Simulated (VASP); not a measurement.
## Zn2P: pressure against volume, fitted and tested on a withheld row

System: Zn2P, 2 Zn and 1 P in the cell, space group P-3m1. From the study “Zn2P with PW91 + D4: from relaxation to properties”.

Method: PW91 with D4; plane waves and PAW (Zn, P); invented cell; PW91 with D4; plane waves and PAW (Zn, P); invented cell (VASP 6.6.1). Settings shared by all rows: PAW datasets (Zn, P), PAW release PBE 64, 6×6×5 k-mesh, ENCUT 400 eV, ISMEAR -1, SIGMA 0.05 eV. The k-sampling is coarse for a metal, so the Fermi level, pressures and the shape of the cell carry errors. With an odd electron count and no spin the cell is a metal by construction. All values are for a static lattice at zero temperature.

Each row is one run; the cell is scaled evenly and the fractional positions agree within 0.0002.

The table, with one value held back:

```tsv
volume (Å³/atom)	pressure (GPa)
15.591	5.760
15.923	3.614
16.255	?
16.586	-0.003
16.918	-1.512
17.25	-2.847
17.582	-4.018
```

**Question.** Fit the rows given and predict the pressure at volume = 16.255 Å³/atom.

**Law.** The bulk modulus is B = −dP/d ln V, and it changes with volume, so the pressure is fitted as a parabola in u = ln(V/16.586). In symbols, P = c0 + c1 u + c2 u², with pressure in GPa.

**Fit.** Least squares on 6 rows gives c0 = 1.0193e-5, c1 = -80.5606 and c2 = 201.42.

```tsv
volume (Å³/atom)	u	computed	fit	computed − fit
15.591	-0.061865	5.760	5.7548	0.0052
15.923	-0.040794	3.614	3.6216	-0.0076
16.586	0	-0.003	0.0000	-0.0030
16.918	0.019819	-1.512	-1.5175	0.0055
17.25	0.039253	-2.847	-2.8519	0.0049
17.582	0.058317	-4.018	-4.0130	-0.0050
```

At V = 16.586, where u = 0, the slope gives B = −dP/d ln V = 80.6 GPa. The fit crosses zero pressure at u = 1.3e-7, V = 16.59 Å³/atom.

Shape and fractional positions are held, so this modulus can lie above that of a cell free to relax.

**Prediction.** At volume = 16.255 Å³/atom, u = -0.020158, so the law predicts 1.7058 GPa. The computed value is 1.694 GPa, 0.0118 below the prediction (0.7 % of it). The row lies between fitted rows, so this is an interpolation. The miss is 2.2 times the rms residual of the fit, 0.0054.

Wall times in the study that this comes from, which may hold more runs than are used here (VASP, SCF, PW91+D4, Zn2P, 3 atoms, k-mesh 6×6×5, cutoff 400 eV): 7 runs, 33 to 54 s each, on 1 MPI rank of AMD EPYC 7R43 (Zen 3), shared host.

[Lines on the potential files, build, host, timing and source positions are cut from VASP's logs without a mark.]

[Logs are printed without paths, hosts, clocks, repeated set-up lines and the standing remarks that a program may print on its own settings, such as how far it seeks lower states.]

[Hosts, paths, dates, database ids (printed as entryN), source tags and the programs' standing remarks are cut or masked in the printed files.]

[A measured line is paired with the nearest computed mode of its activity, which favours agreement.]

[In band tables of VASP the shares of atoms and orbitals are scaled to a sum of 1 inside the atoms' spheres.]
